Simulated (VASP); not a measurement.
# NbRh (P4/mmm) in VASP: a series of runs

One crystal, NbRh, is run at these levels: r2SCAN+D3(BJ); tasks: single point.

Everything below comes from runs of VASP 6.6.1. Logs are shortened: lines on timing, memory, paths and dates and some standing lists are left out, and cuts for length are marked.

### Step 1. The crystal as given

Symmetry: P4/mmm, No. 123, tetragonal system. Conventional cell: a = 2.879 Å, b = 2.879 Å, c = 3.859 Å, α = 90.00°, β = 90.00°, γ = 90.00°. Nb (site symmetry 4/mmm) is surrounded by 8 Rh at 2.81 Å and 4 Nb at 2.88 Å. Rh (site symmetry 4/mmm) is surrounded by 8 Nb at 2.81 Å and 4 Rh at 2.88 Å.

### Step 2. Single point, r2SCAN+D3(BJ)

POSCAR

```
NbRh
1.0
    2.8793990257      0.0000000000      0.0000000000
    0.0000000000      2.8793990257      0.0000000000
    0.0000000000      0.0000000000      3.8591241692
Nb Rh
1 1
Direct
    0.0000000000      0.0000000000      0.0000000000
    0.5000000000      0.5000000000      0.5000000000
```

INCAR.step1

```
PREC = Accurate
ENCUT = 520
ISMEAR = -1
SIGMA = 0.05
LREAL = F
LASPH = T
NELM = 80
NBANDS = 21
GGA = PE
ALGO = Normal
EDIFF = 1E-4
LWAVE = T
LCHARG = F
```

INCAR.step2

```
PREC = Accurate
ENCUT = 520
EDIFF = 1E-7
ISMEAR = -1
SIGMA = 0.05
LREAL = F
LASPH = T
NELM = 80
ALGO = Normal
ISIF = 2
LWAVE = F
LCHARG = T
METAGGA = R2SCAN
LMIXTAU = T
IVDW = 12
VDW_S6 = 1.0
VDW_S8 = 0.78981345
VDW_A1 = 0.49484001
VDW_A2 = 5.73083694
LELF = T
LVHAR = T
NBANDS = 21
ISTART = 1
```

KPOINTS

```
regular mesh
0
Gamma
  8 8 6
```

Potentials or basis: VASP PAW PBE potentials, release 64 (Nb_sv, Rh_pv).

Command:

```sh
> cat potpaw_PBE.64/Nb_sv/POTCAR potpaw_PBE.64/Rh_pv/POTCAR > POTCAR
> cp INCAR.step1 INCAR
> mpirun -np 1 vasp_std > vasp.out
> cp INCAR.step2 INCAR
> mpirun -np 1 vasp_std > vasp.out
```

OUTCAR:

```text
PREC = Accurate
   ENCUT = 520
   EDIFF = 1E-7
   ISMEAR = -1
   LREAL = F
   LASPH = T
   NELM = 80
   ISIF = 2
   METAGGA = R2SCAN
   IVDW = 12
   ISTART = 1
 IVDW          = 12

 ion  position               nearest neighbor table
   1  0.000  0.000  0.000-   2 2.81   2 2.81   2 2.81   2 2.81   2 2.81   2 2.81   2 2.81   2 2.81

   2  0.500  0.500  0.500-   1 2.81   1 2.81   1 2.81   1 2.81   1 2.81   1 2.81   1 2.81   1 2.81

  LATTYP: Found a simple tetragonal cell.
 ALAT       =     2.8793990257
 C/A-ratio  =     1.3402533427

  Lattice vectors:

 A1 = (   2.8793990257,   0.0000000000,   0.0000000000)
 A2 = (   0.0000000000,   2.8793990257,   0.0000000000)
 A3 = (   0.0000000000,   0.0000000000,   3.8591241692)

Analysis of symmetry for initial positions (statically):
=====================================================================
 Subroutine PRICEL returns:
 Original cell was already a primitive cell.

 Routine SETGRP: Setting up the symmetry group for a
 simple tetragonal supercell.

 Subroutine GETGRP returns: Found 16 space group operations
 (whereof 16 operations were pure point group operations)
 out of a pool of 16 trial point group operations.

The static configuration has the point symmetry D_4h.

Analysis of symmetry for dynamics (positions and initial velocities):
=====================================================================
 Subroutine PRICEL returns:
 Original cell was already a primitive cell.

 Routine SETGRP: Setting up the symmetry group for a
 simple tetragonal supercell.

 Subroutine GETGRP returns: Found 16 space group operations
 (whereof 16 operations were pure point group operations)
 out of a pool of 16 trial point group operations.

The dynamic configuration has the point symmetry D_4h.

 Subroutine INISYM returns: Found 16 space group operations
 (whereof 16 operations are pure point group operations),
 and found     1 'primitive' translations

----------------------------------------------------------------------------------------

                                     Primitive cell

  volume of cell :      31.9958

  direct lattice vectors                    reciprocal lattice vectors
     2.879399026  0.000000000  0.000000000     0.347294693  0.000000000  0.000000000
     0.000000000  2.879399026  0.000000000     0.000000000  0.347294693  0.000000000
     0.000000000  0.000000000  3.859124169     0.000000000  0.000000000  0.259126153

  length of vectors
     2.879399026  2.879399026  3.859124169     0.347294693  0.347294693  0.259126153

  position of ions in fractional coordinates (direct lattice)
     0.000000000  0.000000000  0.000000000
     0.500000000  0.500000000  0.500000000

  ion indices of the primitive-cell ions
   primitive index   ion index
                 1           1
                 2           2

----------------------------------------------------------------------------------------

 KPOINTS: regular mesh

Automatic generation of k-mesh.
 Grid dimensions read from file:
 generate k-points for:    8    8    6

 Generating k-lattice:

  Cartesian coordinates                     Fractional coordinates (reciprocal lattice)
     0.043411837  0.000000000  0.000000000     0.125000000  0.000000000  0.000000000
     0.000000000  0.043411837  0.000000000     0.000000000  0.125000000  0.000000000
     0.000000000  0.000000000  0.043187692     0.000000000  0.000000000  0.166666667

  Length of vectors
     0.043411837  0.043411837  0.043187692

  Shift w.r.t. Gamma in fractional coordinates (k-lattice)
     0.000000000  0.000000000  0.000000000

 Subroutine IBZKPT returns following result:
 ===========================================

 Found     60 irreducible k-points:

 Following reciprocal coordinates:
            Coordinates               Weight
  0.000000  0.000000  0.000000      1.000000
  0.125000  0.000000  0.000000      4.000000
  0.250000  0.000000  0.000000      4.000000
  0.375000  0.000000  0.000000      4.000000
  0.500000  0.000000  0.000000      2.000000
  0.125000  0.125000  0.000000      4.000000
[... 16 lines left out ...]
  0.375000  0.125000  0.166667     16.000000
  0.500000  0.125000  0.166667      8.000000
 [... further k-points ...]
   k-points           NKPTS =     60   k-points in BZ     NKDIM =     60   number of bands    NBANDS=     21
   number of dos      NEDOS =    301   number of ions     NIONS =      2
   total plane-waves  NPLWV =  17280
   dimension x,y,z NGX =    24 NGY =   24 NGZ =   30
   dimension x,y,z NGXF=    48 NGYF=   48 NGZF=   60
   ions per type =               1   1
   NGX,Y,Z   is equivalent  to a cutoff of  13.86, 13.86, 12.92 a.u.
   NGXF,Y,Z  is equivalent  to a cutoff of  27.71, 27.71, 25.85 a.u.
 SYSTEM =  unknown system
   PREC   = accura    normal or accurate (medium, high low for compatibility)
   ISTART =      1    job   : 0-new  1-cont  2-samecut
   ICHARG =      0    charge: 1-file 2-atom 10-const
   ISPIN  =      1    spin polarized calculation?
   LNONCOLLINEAR =      F non collinear calculations
   LSORBIT =      F    spin-orbit coupling
   LASPH  =      T    aspherical Exc in radial PAW
   ENCUT  =  520.0 eV  38.22 Ry    6.18 a.u.   5.35  5.35  7.18*2*pi/ulx,y,z
   NELM   =     80;   NELMIN=  2; NELMDL=  0     # of ELM steps
   EDIFF  = 0.1E-06   stopping-criterion for ELM
   LREAL  =      F    real-space projection
   EDIFFG = 0.1E-05   stopping-criterion for IOM
   NSW    =      0    number of steps for IOM
   IBRION =     -1    ionic relax: 0-MD 1-quasi-New 2-CG
   NFREE  =      0    steps in history (QN), initial steepest desc. (CG)
   ISIF   =      2    stress and relaxation
   ISYM   =      2    0-nonsym 1-usesym 2-fastsym
   POTIM  = 0.5000    time-step for ionic-motion
   TEBEG  =    0.0;   TEEND  =   0.0 temperature during run
   PSTRESS=    0.0 pullay stress
   NELECT =      28.0000    total number of electrons
   NUPDOWN=      -1.0000    fix difference up-down
   EMIN   =  10.00;   EMAX   =-10.00  energy-range for DOS
   EFERMI =   0.00;   METHOD = LEGACY
   ISMEAR =    -1;   SIGMA  =   0.05  broadening in eV -4-tet -1-fermi 0-gaus
   EFERMI_NEDOS =   21; number of points for ismear=-14 and -15
   IALGO  =     38    algorithm
   IMIX   =      4    mixing-type and parameters
     AMIX     =   0.40;   BMIX     =  1.00
     AMIX_MAG =   1.60;   BMIX_MAG =  1.00
  volume/ion in A,a.u.               =      16.00       107.96
  Fermi-wavevector in a.u.,A,eV,Ry     =   1.565898  2.959117 33.361965  2.452035
  Thomas-Fermi vector in A             =   2.668306
   LORBIT       =      0    0 simple, 1 ext, 2 COOP (PROOUT), +10 PAW based schemes
   METAGGA = R2SCAN    functional components
   LHFCALC =     F    Hartree Fock is set to
   AEXX    =    0.0000 exact exchange contribution
   IVDW    =    12    specifies the selected vdW correction
   LEPSILON=     F    determine dielectric tensor
   LRPA    =     F    only Hartree local field effects (RPA)
 non-spin polarized calculation
  energy-cutoff  :      520.00
  volume of cell :       32.00
 maximum number of plane-waves:       886
 NGX is ok and might be reduce to    24
   NGX = 11   NGY = 11   NGZ = 15

 number of electron      28.0000006 magnetization

 Free energy of the ion-electron system (eV)
  ---------------------------------------------------
  ext. energy  EPLUGINS =         0.00000000
  ---------------------------------------------------
  free energy    TOTEN  =       -49.88823031 eV

  energy without entropy =      -49.87217612  energy(sigma->0) =      -49.88020322

 E-fermi :  11.4472     XC(G=0): -14.2859

 val. band max:       11.4460887444   @ k =   0.3750   0.1250   0.1667
 cond. band min:      11.4474776177   @ k =   0.2500   0.1250   0.3333
 fundamental gap:      0.0013888733
 Fermi energy:        11.4471844169

 k-point     1 :       0.0000    0.0000    0.0000
  band No.  band energies     occupation
      1     -45.3710      2.00000
      2     -36.4082      2.00000
      3     -36.1944      2.00000
      4     -36.1944      2.00000
      5     -20.7162      2.00000
      6     -20.1977      2.00000
[... 13 lines left out ...]
     20      23.7940      0.00000
     21      23.7940      0.00000

 k-point     2 :       0.1250    0.0000    0.0000
  band No.  band energies     occupation
      1     -45.3560      2.00000
      2     -36.4042      2.00000
      3     -36.2252      2.00000
      4     -36.1915      2.00000
      5     -20.7054      2.00000
      6     -20.3434      2.00000
[... 13 lines left out ...]
     20      22.3812      0.00000
     21      24.8253      0.00000

 k-point     3 :       0.2500    0.0000    0.0000
  band No.  band energies     occupation
      1     -45.3196      2.00000
      2     -36.3945      2.00000
      3     -36.2990      2.00000
      4     -36.1847      2.00000
      5     -20.6845      2.00000
      6     -20.6791      2.00000
[... 13 lines left out ...]
     20      21.1058      0.00000
     21      25.2708      0.00000

 k-point     4 :       0.3750    0.0000    0.0000
  band No.  band energies     occupation
      1     -45.2829      2.00000
      2     -36.3848      2.00000
      3     -36.3721      2.00000
      4     -36.1779      2.00000
      5     -21.0118      2.00000
      6     -20.6527      2.00000
[... 13 lines left out ...]
     20      23.9836      0.00000
     21      24.3685      0.00000

 k-point     5 :       0.5000    0.0000    0.0000
  band No.  band energies     occupation
      1     -45.2676      2.00000
      2     -36.4021      2.00000
      3     -36.3808      2.00000
      4     -36.1751      2.00000
      5     -21.1437      2.00000
      6     -20.6418      2.00000
[... 13 lines left out ...]
     20      23.9393      0.00000
     21      26.1954      0.00000
[... 382 lines left out ...]
     20      23.9584      0.00000
     21      24.2085      0.00000

 k-point    22 :       0.2500    0.1250    0.1667
  band No.  band energies     occupation
      1     -45.3041      2.00000
      2     -36.3915      2.00000
      3     -36.2973      2.00000
      4     -36.2158      2.00000
      5     -20.6829      2.00000
      6     -20.6603      2.00000
[... 13 lines left out ...]
     20      21.5812      0.00000
     21      25.7150      0.00000

 k-point    23 :       0.3750    0.1250    0.1667
  band No.  band energies     occupation
      1     -45.2667      2.00000
      2     -36.3839      2.00000
      3     -36.3712      2.00000
      4     -36.2091      2.00000
      5     -20.9856      2.00000
      6     -20.6448      2.00000
[... 13 lines left out ...]
     20      21.7900      0.00000
     21      25.4490      0.00000

 k-point    24 :       0.5000    0.1250    0.1667
  band No.  band energies     occupation
      1     -45.2511      2.00000
      2     -36.4021      2.00000
      3     -36.3803      2.00000
      4     -36.2063      2.00000
      5     -21.1148      2.00000
      6     -20.6310      2.00000
[... 13 lines left out ...]
     20      22.9325      0.00000
     21      24.3004      0.00000

 [... further k-points ...]

------------------------ aborting loop because EDIFF is reached ----------------------------------------

 Edisp (eV)   -0.64644

 E8    (eV) :    -0.2426

  FORCE on cell =-STRESS in cart. coord.  units (eV):
  Direction    XX          YY          ZZ          XY          YZ          ZX
  --------------------------------------------------------------------------------------
  -------------------------------------------------------------------------------------
  Total      -1.61379    -1.61379    -1.75109     0.00000    -0.00000     0.00000
  in kB     -80.80997   -80.80997   -87.68532     0.00000    -0.00000     0.00000
  external pressure =      -83.10 kB  Pullay stress =        0.00 kB

 VOLUME and BASIS-vectors are now :
 -----------------------------------------------------------------------------
  energy-cutoff  :      520.00
  volume of cell :       32.00
      direct lattice vectors                 reciprocal lattice vectors
     2.879399026  0.000000000  0.000000000     0.347294693  0.000000000  0.000000000
     0.000000000  2.879399026  0.000000000     0.000000000  0.347294693  0.000000000
     0.000000000  0.000000000  3.859124169     0.000000000  0.000000000  0.259126153

 POSITION                                       TOTAL-FORCE (eV/Angst)
 -----------------------------------------------------------------------------------
      0.00000      0.00000      0.00000         0.000000      0.000000      0.000000
      1.43970      1.43970      1.92956         0.000000      0.000000      0.000000
 -----------------------------------------------------------------------------------
    total drift:                                0.000000      0.000000     -0.000000

  FREE ENERGIE OF THE ION-ELECTRON SYSTEM (eV)
  ---------------------------------------------------
  free  energy   TOTEN  =       -50.5346671794 eV

  energy  without entropy=      -50.5186129869  energy(sigma->0) =      -50.52664008
```

Run time: 63 s. Hardware: 1 thread of Intel Xeon 6975P-C (Granite Rapids), shared host; peak memory 0.18 GiB.

Results:

```yaml
Free_energy: -50.5347 eV
Pressure: -8.3 GPa
Band_gap_on_the_k_mesh: none (metal or under the smearing width)
Dispersion_energy_per_atom: -0.323 eV
```

Caveat: the PAW data sets were made with another functional, which shifts forces and pressure a little; pairwise dispersion overbinds metals, which lowers pressure and volume.

### Step 3. Single point, r2SCAN+D3(BJ)

This run uses another cell than the first one, of 16.61 Å³/atom, 1.038 times its volume.

POSCAR

```
NbRh
1.0
    2.9158509843      0.0000000000      0.0000000000
    0.0000000000      2.9158509843      0.0000000000
    0.0000000000      0.0000000000      3.9079790285
Nb Rh
1 1
Direct
    0.0000000000      0.0000000000      0.0000000000
    0.5000000000      0.5000000000      0.5000000000
```

INCAR.step1

```
  PREC = Accurate
  ENCUT = 520
  ISMEAR = -1
  SIGMA = 0.05
  LREAL = F
  LASPH = T
  NELM = 100
  NBANDS = 21
  GGA = PE
  ALGO = Normal
  EDIFF = 1E-4
  LWAVE = T
  LCHARG = F
```

INCAR.step2

```
  PREC = Accurate
  ENCUT = 520
  EDIFF = 1E-7
  ISMEAR = -1
  SIGMA = 0.05
  LREAL = F
  LASPH = T
  NELM = 100
  ALGO = Normal
  ISIF = 2
  LWAVE = F
  LCHARG = F
  METAGGA = R2SCAN
  LMIXTAU = T
  IVDW = 12
  VDW_S6 = 1.0
  VDW_S8 = 0.78981345
  VDW_A1 = 0.49484001
  VDW_A2 = 5.73083694
  NBANDS = 21
  ISTART = 1
```

KPOINTS is that of step 2.

Potentials or basis: VASP PAW PBE potentials, release 64 (Nb_sv, Rh_pv).

Command:

```sh
> cat potpaw_PBE.64/Nb_sv/POTCAR potpaw_PBE.64/Rh_pv/POTCAR > POTCAR
> cp INCAR.step1 INCAR
> mpirun -np 1 vasp_std > vasp.out
> cp INCAR.step2 INCAR
> mpirun -np 1 vasp_std > vasp.out
```

Wall time 57 s (1 thread of Intel Xeon 6975P-C (Granite Rapids), shared host); peak memory 0.18 GiB.

Results (log left out):

* Free energy: -50.4428 eV
* Pressure: -15.5 GPa
* Band gap on the k mesh: none (metal or under the smearing width)
* Dispersion energy per atom: -0.311 eV

Stress tensor (GPa, compression positive):
```
-15.14   0.00   0.00
  0.00 -15.14   0.00
  0.00   0.00 -16.13
```

Levels at points of the mesh, in eV from the Fermi level:
| k point | band 11 | band 12 | band 13 | band 14 | band 15 | band 16 | band 17 | band 18 |
| --- | --- | --- | --- | --- | --- | --- | --- | --- |
| (0.00, 0.00, 0.00) | -2.17 | -2.17 | -0.89 | -0.74 | 1.16 | 3.89 | 3.89 | 4.24 |
| (0.50, 0.00, 0.00) | -2.99 | -1.78 | -1.48 | -1.30 | -1.26 | 1.37 | 2.37 | 2.73 |
| (0.50, 0.50, 0.00) | -4.67 | 0.51 | 1.32 | 3.15 | 3.15 | 3.41 | 3.41 | 3.64 |
| (0.00, 0.00, 0.50) | -2.37 | -1.53 | -1.53 | -1.53 | -0.59 | 1.39 | 1.90 | 1.90 |
| (0.50, 0.00, 0.50) | -2.26 | -2.26 | -0.36 | 0.96 | 0.96 | 1.30 | 3.09 | 3.87 |
| (0.50, 0.50, 0.50) | -3.15 | -1.82 | -1.82 | -1.25 | 0.52 | 2.75 | 5.56 | 8.51 |

Caveat: so large a pressure means that the cell lies far from this level's equilibrium, or that cutoff or potentials fall short; the potentials were made for another functional, which shifts forces and pressure; pairwise dispersion overbinds metals, which lowers pressure and volume.

[end of part 1 of 2]
